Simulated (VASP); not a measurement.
Here is a VASP 6.6.1 calculation.

The input INCAR:

```
SYSTEM = Te2Mo
  ALGO = Normal
  EDIFF = 1E-6
  ENCUT = 500
  GGA = PE
  GGA_COMPAT = .False.
  ISIF = 2
  ISMEAR = 0
  IVDW = 12
  LASPH = .True.
  LCHARG = .True.
  LELF = .True.
  LREAL = .False.
  LVHAR = .True.
  LWAVE = .False.
  NBANDS = 35
  NELM = 120
  PREC = Accurate
  SIGMA = 0.02
```

The input KPOINTS:

```
k-points
0
Gamma
  15 15 2
  0 0 0
```

POSCAR

```
Te2Mo
1.0
    3.4964011499      0.0000000000      0.0000000000
   -1.7482005750      3.0279722176      0.0000000000
    0.0000000000      0.0000000000     13.7008448523
Te Mo
4 2
Direct
    0.3333333333      0.6666666667      0.6173401525
    0.6666666667      0.3333333333      0.1173401525
    0.3333333333      0.6666666667      0.8826598475
    0.6666666667      0.3333333333      0.3826598475
    0.3333333333      0.6666666667      0.2500000000
    0.6666666667      0.3333333333      0.7500000000
```

Potentials or basis: VASP PAW PBE potentials, release 64 (Te, Mo_sv).

Run with:

```sh
$ cat potpaw_PBE.64/Te/POTCAR potpaw_PBE.64/Mo_sv/POTCAR > POTCAR
$ mpirun -np 1 vasp_std > vasp.out
```

(1) Predict the dispersion energy per atom.

(2) Predict the largest force.

(3) Predict the band gap on the k mesh.

(4) Predict the pressure.

Answers

(1) -0.554 eV.

(2) 0.010 eV/Å.

(3) 0.59 eV (least direct gap 1.04 eV).

(4) 0.0 GPa.

Caveat: spin-orbit coupling is left out, which moves the levels of the heavy elements; an odd mesh through Γ misses points on the zone boundary, where band edges can lie.

**Experimental background.**

From “Broadband infrared study of pressure-tunable Fano resonance and metallization transition in 2H-MoTe2”, 2022, pmc:9569381, for a bulk crystal of Te2Mo at 300 K: band gap 0.88 ± 0.05 eV (indirect).

A measured gap of Te2Mo is 0.88 eV (indirect; 300 K; quoted in “Broadband infrared study of pressure-tunable Fano resonance and metallization transition in 2H-MoTe2”, 2022, pmc:9569381); the calculated 0.59 eV misses it by -0.29 eV. Spin-orbit coupling on Mo, Te is left out. The value is that of PBE+D3(BJ) on a finite k mesh, which can miss the band edges, without temperature or zero-point motion. Semilocal functionals fall short of measured gaps as a rule.

Time and hardware: the PBE+D3(BJ) single point behind this (6 atoms in its input) took 2.3 min of wall time on one MPI rank of Intel Xeon 6975P-C (Granite Rapids). The host was shared with other jobs.
